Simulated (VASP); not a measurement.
VASP inputs for CsGeBr3 (strained database structure)

INCAR

```
LWAVE = .FALSE.
ISMEAR = 0
NBANDS = 30
ISIF = 2
LREAL = .FALSE.
NELM = 120
NSW = 0
METAGGA = R2SCAN
EDIFF = 1E-7
SIGMA = 0.01
ALGO = Normal
LASPH = .TRUE.
IBRION = -1
LCHARG = .FALSE.
ENCUT = 520
PREC = Accurate
```

KPOINTS

```
KPOINTS created by Atomic Simulation Environment
0
Gamma
4 4 4
0 0 0
```

KPOINTS_OPT

```
special points
8
Reciprocal
0.0000000000 0.0000000000 0.0000000000 1
0.5000000000 0.5000000000 0.5000000000 1
0.5275505591 0.4724494409 0.5000000000 1
0.5000000000 -0.4724494409 0.4724494409 1
0.5000000000 0.0000000000 0.0000000000 1
0.4862247204 -0.4862247204 0.0000000000 1
0.5137752796 0.0000000000 0.4862247204 1
0.5000000000 0.0000000000 0.5000000000 1
```

POSCAR

```
Cs Ge Br
 1.0000000000000000
     3.8758336206895962    2.2377135842226736    3.3040937432112876
    -3.8758336206895962    2.2377135842226736    3.3040937432112876
     0.0000000000000000   -4.4754271684953473    3.3040937431774249
 Cs  Ge  Br
   1   1   3
Cartesian
 -0.0000000000000000 -0.0000000000001276  0.0252918946010652
  0.0000000000000001 -0.0000000000239119  4.7403811243158911
 -1.8782172591346169 -1.0843892401752597  3.4270566291998108
  0.0000000000000001  2.1687784802986574  3.4270566292162208
  1.8782172591346171 -1.0843892401752597  3.4270566291998108
```

VASP ran with the recommended PBE PAW datasets (44 valence electrons in the cell).

Problem. Predict the results.

Solution. gap between bands v and c 1.16 eV; least direct gap 1.16 eV; pressure 1.2 GPa.

Band v is the last that the valence electrons fill when counted band by band, and c is the next. Levels in eV from the top of v:

| point | v−1 | v | c | c+1 |
| --- | --- | --- | --- | --- |
| Γ | -2.71 | -2.71 | 3.34 | 3.88 |
| T | -2.35 | 0.00 | 1.16 | 1.30 |
| H_2 | -2.35 | -0.05 | 1.19 | 1.32 |
| H_0 | -2.35 | -0.05 | 1.19 | 1.32 |
| L | -2.88 | -1.91 | 2.15 | 4.78 |
| S_0 | -2.37 | -0.93 | 1.68 | 1.82 |
| S_2 | -2.37 | -0.93 | 1.68 | 1.82 |
| F | -2.36 | -0.92 | 1.68 | 1.81 |

The r2SCAN single point behind this (5 atoms in its input) took 3.2 min of wall time on one MPI rank of Intel Xeon Platinum 8488C. The command was `mpirun -np 1 vasp_std`. The host was shared, so the time is rough.
